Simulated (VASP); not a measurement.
# NaMgCr3O8 (Cm) in VASP: further runs, part 2 of 2

VASP 6.6.1.

## Step 3: Electric field gradients, PBE, collinear spin, ferromagnetic start

The input, INCAR:

```
SYSTEM = NaMgCr3O8
PREC = Accurate
ENCUT = 520
EDIFF = 1E-8
ISMEAR = -1
SIGMA = 0.02
LREAL = .FALSE.
LASPH = .TRUE.
NELM = 150
ALGO = Normal
ISIF = 2
LWAVE = .FALSE.
LCHARG = .FALSE.
ISPIN = 2
MAGMOM = 0.9 2.5 0.9 0 0 0 0 0 0 0 0 0 0
LORBIT = 11
LMAXMIX = 4
GGA = PE
LEFG = .TRUE.
NBANDS = 62
KPAR = 4
```

The input, KPOINTS:

```
Automatic mesh
0
G
  5 5 4
  0 0 0
```

The input, POSCAR:

```
NaMgCr3O8
1.0
    4.4259774156     -2.8262811994      0.0000000000
    4.4259774156      2.8262811994      0.0000000000
   -0.0562777764      0.0000000000      6.5811330435
Cr Mg Na O
3 1 1 8
Direct
    0.3483429877      0.3483429877      0.7284516131
    0.0022929461      0.0022929461      0.5021426484
    0.6416425363      0.6416425363      0.2630036622
    0.6622239023      0.6622239023      0.7403306896
    0.0042046071      0.0042046071      0.0096912911
    0.2734161831      0.2734161831      0.9499215673
    0.7262111225      0.7262111225      0.0347183560
    0.7727781329      0.7727781329      0.4735050316
    0.2266763271      0.2266763271      0.5333529879
    0.7776441955      0.2850770131      0.2913671414
    0.7263179006      0.2531731458      0.7160729350
    0.2531731458      0.7263179006      0.7160729350
    0.2850770131      0.7776441955      0.2913671414
```

Potentials or basis: VASP PAW PBE potentials, release 64 (Cr_pv, Mg, Na_pv, O).

On the command line:

```
> cat potpaw_PBE.64/Cr_pv/POTCAR potpaw_PBE.64/Mg/POTCAR potpaw_PBE.64/Na_pv/POTCAR potpaw_PBE.64/O/POTCAR > POTCAR
> mpirun -np 4 vasp_std > vasp.out
```

OUTCAR:

```text
SYSTEM = NaMgCr3O8
   PREC = Accurate
   ENCUT = 520
   EDIFF = 1E-8
   ISMEAR = -1
   LREAL = .FALSE.
   LASPH = .TRUE.
   NELM = 150
   ISIF = 2
   ISPIN = 2
   LORBIT = 11
   GGA = PE

 ion  position               nearest neighbor table
   1  0.348  0.348  0.728-   6 1.61   9 1.67  11 1.83  12 1.83   4 2.78   4 3.27   4 3.27
   2  0.002  0.002  0.502-   9 2.00  10 2.01  13 2.01   8 2.04  12 2.05  11 2.05   4 3.41
   3  0.642  0.642  0.263-   7 1.68  10 1.71  13 1.71   8 1.80   4 3.15
   4  0.662  0.662  0.740-   7 2.01   8 2.02  11 2.03  12 2.03   1 2.78   3 3.15   1 3.27   1 3.27
                             2 3.41
   5  0.004  0.004  0.010-  10 2.35  13 2.35
   6  0.273  0.273  0.950-   1 1.61
   7  0.726  0.726  0.035-   3 1.68   4 2.01
   8  0.773  0.773  0.474-   3 1.80   4 2.02   2 2.04
   9  0.227  0.227  0.533-   1 1.67   2 2.00
  10  0.778  0.285  0.291-   3 1.71   2 2.01   5 2.35
  11  0.726  0.253  0.716-   1 1.83   4 2.03   2 2.05
  12  0.253  0.726  0.716-   1 1.83   4 2.03   2 2.05
[... 3269 lines left out ...]
  12       0.143       0.637       1.000
  13       0.124       0.400       1.000
----------------------------------------------------------------------

 total charge

# of ion       s       p       d       tot
------------------------------------------
    1        0.483   6.584   4.426  11.493
    2        0.262   6.289   3.957  10.508
    3        0.473   6.557   4.318  11.348
    4        0.144   0.154   0.065   0.362
    5        0.045   5.987   0.000   6.033
    6        1.603   3.354   0.000   4.958
    7        1.576   3.440   0.000   5.016
    8        1.562   3.458   0.000   5.020
    9        1.588   3.401   0.000   4.990
   10        1.577   3.415   0.000   4.993
   11        1.560   3.464   0.000   5.024
   12        1.560   3.464   0.000   5.024
   13        1.577   3.415   0.000   4.993
--------------------------------------------------
tot         14.012  52.983  12.765  79.760

 magnetization (x)

# of ion       s       p       d       tot
------------------------------------------
    1       -0.003  -0.011  -0.708  -0.722
    2        0.021   0.025   2.722   2.767
    3        0.006   0.010   0.919   0.935
    4       -0.004   0.001  -0.000  -0.003
    5        0.001  -0.000   0.000   0.001
    6        0.001   0.045   0.000   0.045
    7       -0.000   0.012   0.000   0.011
    8       -0.001   0.007   0.000   0.006
    9       -0.001  -0.017   0.000  -0.018
   10        0.000  -0.033   0.000  -0.033
   11       -0.000  -0.035   0.000  -0.035
   12       -0.000  -0.035   0.000  -0.035
   13        0.000  -0.033   0.000  -0.033
--------------------------------------------------
tot          0.019  -0.064   2.932   2.887
```

OSZICAR:

```text
N       E                     dE             d eps       ncg     rms          rms(c)
DAV:   1     0.118581670189E+04    0.11858E+04   -0.48320E+04  8248   0.162E+03
DAV:   2     0.565627344781E+02   -0.11293E+04   -0.10502E+04  8410   0.473E+02
DAV:   3    -0.116774156770E+03   -0.17334E+03   -0.16675E+03  9222   0.185E+02
[... 21 lines left out ...]
DAV:  25    -0.961810876440E+02    0.26315E-07   -0.89766E-06  9348   0.224E-02    0.182E-02
DAV:  26    -0.961810881669E+02   -0.52287E-06   -0.25898E-06 10928   0.102E-02    0.977E-03
DAV:  27    -0.961810880927E+02    0.74260E-07   -0.11530E-06 10172   0.695E-03    0.639E-03
DAV:  28    -0.961810880196E+02    0.73072E-07   -0.22832E-07  9360   0.281E-03    0.505E-03
DAV:  29    -0.961810881439E+02   -0.12432E-06   -0.14404E-07 10656   0.283E-03    0.197E-03
DAV:  30    -0.961810881391E+02    0.47894E-08   -0.21589E-08  7442   0.109E-03
   1 F= -.96181088E+02 E0= -.96177857E+02  d E =-.646215E-02  mag=     3.0002
```

stdout:

```text
POSCAR found type information on POSCAR CrMgNaO
 POSCAR found :  4 types and      13 ions
 scaLAPACK will be used
 LDA part: xc-table for (Slater+PW92), standard interpolation
 POSCAR, INCAR and KPOINTS ok, starting setup
 FFT: planning ... GRIDC
 FFT: planning ... GRID_SOFT
 FFT: planning ... GRID
 WAVECAR not read
 entering main loop
ion   1

ion   2

ion   3

ion   4

ion   5

ion   6

ion   7

ion   8

ion   9

ion  10
     0.0000293    -5.9186187     7.2635851     2.1513416     0.1152028     5.1926125
     0.0000403    -5.9186187     7.2635850     2.1513416     0.1152028     5.1926125
     0.0000555    -5.9186186     7.2635849     2.1513416     0.1152028     5.1926124
     0.0000765    -5.9186184     7.2635847     2.1513415     0.1152028     5.1926122
[... 23 lines left out ...]
     0.0000293   -33.9287431    29.6869744    15.8406136     0.7394246     7.5796419
     0.0000403   -33.9287373    29.6869693    15.8406108     0.7394245     7.5796406
     0.0000555   -33.9287275    29.6869606    15.8406060     0.7394243     7.5796383
     0.0000765   -33.9287111    29.6869459    15.8405979     0.7394239     7.5796344

ion  13
     0.0000293     5.9186187    -7.2635851     2.1513416     0.1152028     5.1926125
     0.0000403     5.9186187    -7.2635850     2.1513416     0.1152028     5.1926125
     0.0000555     5.9186186    -7.2635849     2.1513416     0.1152028     5.1926124
     0.0000765     5.9186184    -7.2635847     2.1513415     0.1152028     5.1926122

     0.0000293    21.7349033   -23.5338946     7.2771943     1.2625523    17.9746591
     0.0000403    21.7348993   -23.5338905     7.2771930     1.2625521    17.9746559
     0.0000555    21.7348924   -23.5338834     7.2771907     1.2625516    17.9746503
     0.0000765    21.7348809   -23.5338716     7.2771870     1.2625507    17.9746410
```

It took 7.5 min on 4 MPI ranks of Intel Xeon Platinum 8259CL at 2.50GHz (Skylake/Cascade Lake), shared host; peak memory 0.65 GiB.

Results:

```
Free energy                                           : -96.1811 eV
Pressure                                              : -2.5 GPa
Largest force                                         : 0.483 eV/Å
Band gap on the k mesh                                : zero (filled and empty bands overlap)
Net moment                                            : 3.00 μB per cell
Site moments                                          : Cr -0.72, +2.77, +0.94; Mg -0.00; Na +0.00; O +0.04, +0.01, -0.02, -0.03, -0.04 (each value once) μB
Largest electric field gradient by atom               : Cr -65.4, -5.9, +39.4; Mg -11.8; Na -6.9; O +29.2, -42.5, -67.8, +51.1, +59.3 (each value once) V/Å²
Valence electrons inside the program's atomic spheres : Cr 11.49, 10.51, 11.35; Mg 0.36; Na 6.03; O 4.96, 5.02, 4.99 (each value once)
```

Forces on the atoms (eV/Å):
```
Cr   0.317  0.000 -0.264
Cr   0.160  0.000 -0.284
Cr  -0.178  0.000  0.449
Mg  -0.018  0.000  0.042
Na  -0.011  0.000 -0.003
O   -0.086  0.000  0.004
O    0.023  0.000 -0.157
O    0.068  0.000 -0.161
O   -0.288  0.000  0.307
O    0.149 -0.008  0.196
O   -0.143 -0.170 -0.162
O   -0.143  0.170 -0.162
O    0.149  0.008  0.196
```

Stress tensor (GPa, compression positive):
```
-2.82  0.00 -0.34
 0.00 -2.45  0.00
-0.34  0.00 -2.38
```

Electric field gradients, principal values (V/Å²):
| atom | least | middle | greatest (by size) |
| --- | --- | --- | --- |
| 1 Cr | 29.796 | 35.588 | -65.384 |
| 2 Cr | 0.465 | 5.424 | -5.890 |
| 3 Cr | -6.207 | -33.192 | 39.399 |
| 4 Mg | 1.865 | 9.970 | -11.835 |
| 5 Na | 3.369 | 3.572 | -6.941 |
| 6 O | -4.004 | -25.170 | 29.174 |
| 7 O | 0.445 | 42.040 | -42.484 |
| 8 O | 7.092 | 60.668 | -67.760 |
| 9 O | 17.336 | 25.172 | -42.507 |
| 10 O | -15.340 | -35.756 | 51.096 |
| 11 O | -10.785 | -48.559 | 59.344 |
| 12 O | -10.785 | -48.559 | 59.344 |
| 13 O | -15.340 | -35.756 | 51.096 |

Caveat: without QUAD_EFG the Cq values of the log hold for a quadrupole moment of 1 mb, not for the nuclei; semilocal functionals often make such compounds metallic where correlation or magnetic order opens a gap, which also shifts bond lengths; only a ferromagnetic start was run, and an antiferromagnetic order may lie lower in energy. With open d or f shells a metallic result of PBE can be an artefact of self-interaction; +U or a hybrid may open a gap.
